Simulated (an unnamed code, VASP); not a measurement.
# NaHF2 in two plane-wave programs

Aim: how closely do two programs agree when they are given the same cell, functional and k mesh? The cell is taken from a series of runs on this material, whose earlier steps may have relaxed, scaled, displaced or heated it; both programs get it as it stands.

Method: plane waves, with VASP 6.6.1 beside it; PBEsol with D3(BJ), in the unnamed code.

**1. Starting point**

The structure is monoclinic, space group C2 (No. 5). The conventional cell has a = 4.957 Å, b = 5.646 Å, c = 3.140 Å, α = 90.00°, β = 100.45°, γ = 90.00°. Nearest to Na lie 6 F at 2.26 to 2.43 Å and 2 H at 2.57 Å. H has 2 F at 1.14 Å and 2 Na at 2.57 Å nearest. Nearest to F lie 1 H at 1.14 Å and 3 Na at 2.26 to 2.43 Å. Farther neighbours and most contacts between anions are not listed.

As a file:

```xyz
4
Lattice="2.4785 -2.8232 -0.0256 2.4785 2.8232 -0.0256 -0.5375 0.0000 3.0937" Properties=species:S:1:pos:R:3 pbc="T T T"
Na    2.2098    1.3476    1.5213
H     1.9410   -2.2690    3.0681
F     0.5523    0.4491    2.7758
F     3.8673    0.4491    0.2667
```

**2. VASP: relaxation of cell and atoms, PBEsol with D3(BJ)**

The relaxed volume is the usual yardstick between codes: in a stiff, nearly cubic crystal its relative difference is about their pressure difference at one cell divided by the bulk modulus.

Lines of VASP's logs that name or quote its potential files are left out.

INCAR

```
SYSTEM = NaHF2
PREC = Accurate
ENCUT = 600
EDIFF = 1E-07
NELM = 120
ISMEAR = 0
SIGMA = 0.01
LREAL = .FALSE.
ALGO = Normal
GGA = PS
IVDW = 12
NBANDS = 17
LORBIT = 11
LWAVE = .FALSE.
LCHARG = .FALSE.
ISIF = 3
IBRION = 2
NSW = 80
EDIFFG = -0.005
LASPH = .TRUE.
GGA_COMPAT = .FALSE.
NELMIN = 4
EFERMI = MIDGAP
KPAR = 2
```

POSCAR

```
NaHF2
1.0
    2.4785410000     -2.8231570000     -0.0256040000
    2.4785410000      2.8231570000     -0.0256040000
   -0.5375320000      0.0000000000      3.0937330000
Na H F
1 1 2
Direct
    0.2613265753      0.7386733896      0.4999998381
    0.9018517038      0.0981482611      0.9999998381
    0.1295379054      0.2886140744      0.9006883798
    0.7113858905      0.8704620595      0.0993112964
```

KPOINTS

```
Automatic mesh
0
Gamma
6 6 8
0 0 0
```

PAW data sets: Na_pv, H and F (PBE family, release 64).

Started as:

```console
> mpirun -np 2 vasp_std
```

Numbers of over 12 decimals in the logs are rounded to 6 here.

Output:

```text
[banner, memory and clock lines left out]
running    2 mpi-ranks, on    1 nodes
 distrk:  each k-point on    1 cores,    2 groups
 distr:  one band on    1 cores,    1 groups

 POSCAR found type information on POSCAR NaH F
 POSCAR found :  3 types and       4 ions
|                                                                             |
|               ----> ADVICE to this user running VASP <----                  |
|                                                                             |
|     You enforced a specific xc type in the INCAR file but a different       |
|     [... a line on the potential file left out ...]
|     I HOPE YOU KNOW WHAT YOU ARE DOING!                                     |
|                                                                             |

 LDA part: xc-table for (Slater+PW92), standard interpolation
 POSCAR, INCAR and KPOINTS ok, starting setup
 FFT: planning ... GRIDC
 FFT: planning ... GRID_SOFT
 FFT: planning ... GRID
 WAVECAR not read
 entering main loop
       N       E                     dE             d eps       ncg     rms          rms(c)
DAV:   1     0.206570124981E+03    0.20657E+03   -0.13509E+04  3042   0.163E+03
DAV:   2    -0.422797494148E+01   -0.21080E+03   -0.20255E+03  3426   0.418E+02
DAV:   3    -0.182819798649E+02   -0.14054E+02   -0.14013E+02  3509   0.108E+02
DAV:   4    -0.184722492603E+02   -0.19027E+00   -0.19018E+00  3865   0.131E+01
DAV:   5    -0.184748422892E+02   -0.25930E-02   -0.25929E-02  3694   0.144E+00    0.620E+00
DAV:   6    -0.174426918913E+02    0.10322E+01   -0.31422E+00  3425   0.157E+01    0.218E+00
DAV:   7    -0.174313938876E+02    0.11298E-01   -0.57246E-02  3502   0.248E+00    0.133E+00
DAV:   8    -0.174395253490E+02   -0.81315E-02   -0.28030E-02  3540   0.277E+00    0.170E-01
DAV:   9    -0.174406369186E+02   -0.11116E-02   -0.42430E-03  4326   0.585E-01    0.842E-02
DAV:  10    -0.174413010649E+02   -0.66415E-03   -0.62195E-04  3075   0.278E-01    0.189E-02
DAV:  11    -0.174413052530E+02   -0.41881E-05   -0.33987E-05  4092   0.818E-02    0.841E-03
DAV:  12    -0.174413155489E+02   -0.10296E-04   -0.13502E-05  3106   0.374E-02    0.420E-03
DAV:  13    -0.174413157251E+02   -0.17623E-06   -0.99269E-07  3650   0.130E-02    0.101E-03
DAV:  14    -0.174413157834E+02   -0.58255E-07   -0.18712E-07  3009   0.353E-03
   1 F= -.17748405E+02 E0= -.17748405E+02  d E =-.177484E+02
[... from here on, the cycles between the ionic steps are left out ...]
   2 F= -.17748552E+02 E0= -.17748552E+02  d E =-.147219E-03
   3 F= -.17748619E+02 E0= -.17748619E+02  d E =-.214941E-03
   7 F= -.17748907E+02 E0= -.17748907E+02  d E =-.287128E-03
   8 F= -.17748924E+02 E0= -.17748924E+02  d E =-.174461E-04
   9 F= -.17748931E+02 E0= -.17748931E+02  d E =-.243530E-04
  10 F= -.17748939E+02 E0= -.17748939E+02  d E =-.781121E-05
  11 F= -.17748953E+02 E0= -.17748953E+02  d E =-.224495E-04
  12 F= -.17748945E+02 E0= -.17748945E+02  d E =-.142157E-04
  13 F= -.17748956E+02 E0= -.17748956E+02  d E =-.247910E-04
  14 F= -.17748961E+02 E0= -.17748961E+02  d E =-.543967E-05
  15 F= -.17748968E+02 E0= -.17748968E+02  d E =-.120936E-04
  16 F= -.17748974E+02 E0= -.17748974E+02  d E =-.186361E-04
  17 F= -.17748977E+02 E0= -.17748977E+02  d E =-.309855E-05
  18 F= -.17748978E+02 E0= -.17748978E+02  d E =-.312116E-05
 curvature:  -1.49 expect dE=-0.837E-05 dE for cont linesearch -0.225E-09
 trial: gam= 0.96356 g(F)=  0.308E-05 g(S)=  0.254E-05 ort = 0.512E-07 (trialstep = 0.748E+00)
 search vector abs. value=  0.219E-04
 bond charge predicted
       N       E                     dE             d eps       ncg     rms          rms(c)
DAV:   1    -0.174388464658E+02    0.29585E-04   -0.30265E-03  3108   0.486E-01    0.145E-02
DAV:   2    -0.174388492171E+02   -0.27513E-05   -0.59105E-05  3718   0.756E-02    0.613E-03
DAV:   3    -0.174388487504E+02    0.46666E-06   -0.92514E-07  3853   0.138E-02    0.301E-03
DAV:   4    -0.174388486011E+02    0.14935E-06   -0.21693E-07  2004   0.945E-03    0.464E-04
DAV:   5    -0.174388486070E+02   -0.59576E-08   -0.72804E-08  1557   0.327E-03
  19 F= -.17748981E+02 E0= -.17748981E+02  d E =-.369542E-05
 trial-energy change:   -0.000004  1 .order   -0.000004   -0.000004   -0.000003
 step:   2.6457(harm=  2.6457)  dis= 0.00094  next Energy=   -17.748985 (dE=-0.750E-05)
 reached required accuracy - stopping structural energy minimisation
```

Parts of OUTCAR (step 2):

```text
ion  position               nearest neighbor table
   1  0.261  0.739  0.500-   3 2.26   4 2.26   4 2.33   3 2.33
   2  0.902  0.098  1.000-   3 1.14   4 1.14
   3  0.130  0.289  0.901-   2 1.14   1 2.26   1 2.33
   4  0.711  0.870  0.099-   2 1.14   1 2.26   1 2.33

  LATTYP: Found a base centered monoclinic cell.
 ALAT       =     4.9573464892
 B/A-ratio  =     1.1389790914
 C/A-ratio  =     0.6334202237
 COS(beta)  =    -0.1813520921

 Subroutine GETGRP returns: Found  2 space group operations
 (whereof  2 operations were pure point group operations)

The static configuration has the point symmetry C_2 .

 Found     89 irreducible k-points:

   k-points           NKPTS =     89   k-points in BZ     NKDIM =     89   number of bands    NBANDS=     17

   dimension x,y,z NGX =    30 NGY =   30 NGZ =   28
   dimension x,y,z NGXF=    60 NGYF=   60 NGZF=   56

   ENCUT  =  600.0 eV  44.10 Ry    6.64 a.u.   7.50  7.50  6.27*2*pi/ulx,y,z

   NELECT =      22.0000    total number of electrons

 k-points in reciprocal lattice and weights: Automatic mesh
   0.00000000  0.00000000  0.00000000       0.003
   0.16666667 -0.00000000  0.00000000       0.014
   0.33333333  0.00000000 -0.00000000       0.014
   0.50000000 -0.00000000  0.00000000       0.007
   0.16666667  0.16666667  0.00000000       0.007
   0.33333333  0.16666667 -0.00000000       0.014
   0.50000000  0.16666667 -0.00000000       0.014
  -0.33333333  0.16666667  0.00000000       0.014
  -0.16666667  0.16666667  0.00000000       0.007
[...]
-0.33333333  0.33333333  0.50000000       0.007
   0.50000000  0.50000000  0.50000000       0.003

 Edisp (eV)   -0.31010

 average (electrostatic) potential at core
       1 -47.6196       2 -37.6270       3 -78.9606       4 -78.9606

 E-fermi :   0.3104

 k-point     1 :       0.0000    0.0000    0.0000
  band No.  band energies     occupation
    ...
      7      -4.1644      2.00000
      8      -3.7832      2.00000
      9      -3.7315      2.00000
     10      -3.5593      2.00000
     11      -3.5050      2.00000
     12       3.6494      0.00000
     13      10.1706      0.00000
     14      12.8680      0.00000
     15      13.8964      0.00000
     16      13.9103      0.00000
    ...

 k-point     2 :       0.1667   -0.0000    0.0000
  band No.  band energies     occupation
    ...
      7      -4.2533      2.00000
      8      -3.8930      2.00000
      9      -3.7333      2.00000
     10      -3.6308      2.00000
     11      -3.5216      2.00000
     12       4.1493      0.00000
     13       9.9121      0.00000
     14      12.2696      0.00000
     15      13.9873      0.00000
     16      14.2375      0.00000
    ...

 k-point     3 :       0.3333    0.0000   -0.0000
  band No.  band energies     occupation
    ...
      7      -4.5484      2.00000
      8      -4.0513      2.00000
      9      -3.8011      2.00000
     10      -3.6390      2.00000
     11      -3.5487      2.00000
     12       5.4053      0.00000
     13       8.7604      0.00000
     14      12.1766      0.00000
     15      13.7648      0.00000
     16      14.4490      0.00000
    ...

 Edisp (eV)   -0.31013

  Total      -0.00836     0.00407     0.00371     0.00000     0.00000     0.00082
  in kB      -0.31296     0.15247     0.13870     0.00000     0.00000     0.03081
  external pressure =       -0.01 kB  Pullay stress =        0.00 kB

  energy-cutoff  :      600.00
  volume of cell :       42.80
      direct lattice vectors                 reciprocal lattice vectors
     2.478632343 -2.804866776 -0.026723737     0.202105023 -0.178261586  0.035326169
     2.478632343  2.804866776 -0.026723737     0.202105023  0.178261586  0.035326169
    -0.539051970  0.000000000  3.083977546     0.003502621  0.000000000  0.324868803

 POSITION                                       TOTAL-FORCE (eV/Angst)
 -----------------------------------------------------------------------------------
      2.20911      1.33689      1.51526         0.000000     -0.003903      0.000000
      1.93958     -2.25140      3.05725        -0.000000      0.001062      0.000000
      0.55144      0.44575      2.76147        -0.002612      0.001421      0.000302
      3.86677      0.44575      0.26906         0.002612      0.001421     -0.000302
 -----------------------------------------------------------------------------------
    total drift:                                0.000074      0.001468      0.001996

  FREE ENERGIE OF THE ION-ELECTRON SYSTEM (eV)
  ---------------------------------------------------
  free  energy   TOTEN  =       -17.7489812009 eV

  energy  without entropy=      -17.7489812009  energy(sigma->0) =      -17.74898120

 reached required accuracy - stopping structural energy minimisation

 total charge
# of ion       s       p       d       tot
------------------------------------------
    1        0.041   5.988   0.000   6.029
    2        0.462   0.127   0.000   0.588
    3        1.727   4.399   0.000   6.127
    4        1.727   4.399   0.000   6.127
--------------------------------------------------
tot          3.957  14.914   0.000  18.871

[... 3 further parts left out ...]
```

CONTCAR:

```
NaHF2
   1.00000000000000
     2.4786323426692425   -2.8048667761451975   -0.0267237373855947
     2.4786323426692425    2.8048667761451975   -0.0267237373855947
    -0.5390519701699297    0.0000000000000000    3.0839775456871292
  Na              H               F
     1     1     2
Direct
     0.2616842168236105    0.7383157480763883    0.4999998381000026
     0.9013386697526324    0.0986612951473664    0.9999998381000026
     0.1295407672182245    0.2884615436944746    0.8990461249500422
     0.7115384212055241    0.8704591976817745    0.1009535512499629
```

The run keeps the 2 symmetry operations of its start, so it cannot find a distortion of lower symmetry.

(Part 1 of 2 ends here.)

[Lines on the potential files, build, host, timing and source positions are cut from VASP's logs without a mark.]

[Logs are printed without paths, hosts, clocks, repeated set-up lines and the standing remarks that a program may print on its own settings, such as how far it seeks lower states.]

[Hosts, paths, dates, database ids (printed as entryN), source tags and the programs' standing remarks are cut or masked in the printed files.]

[VASP runs that did not converge can be left out without a line of their own.]
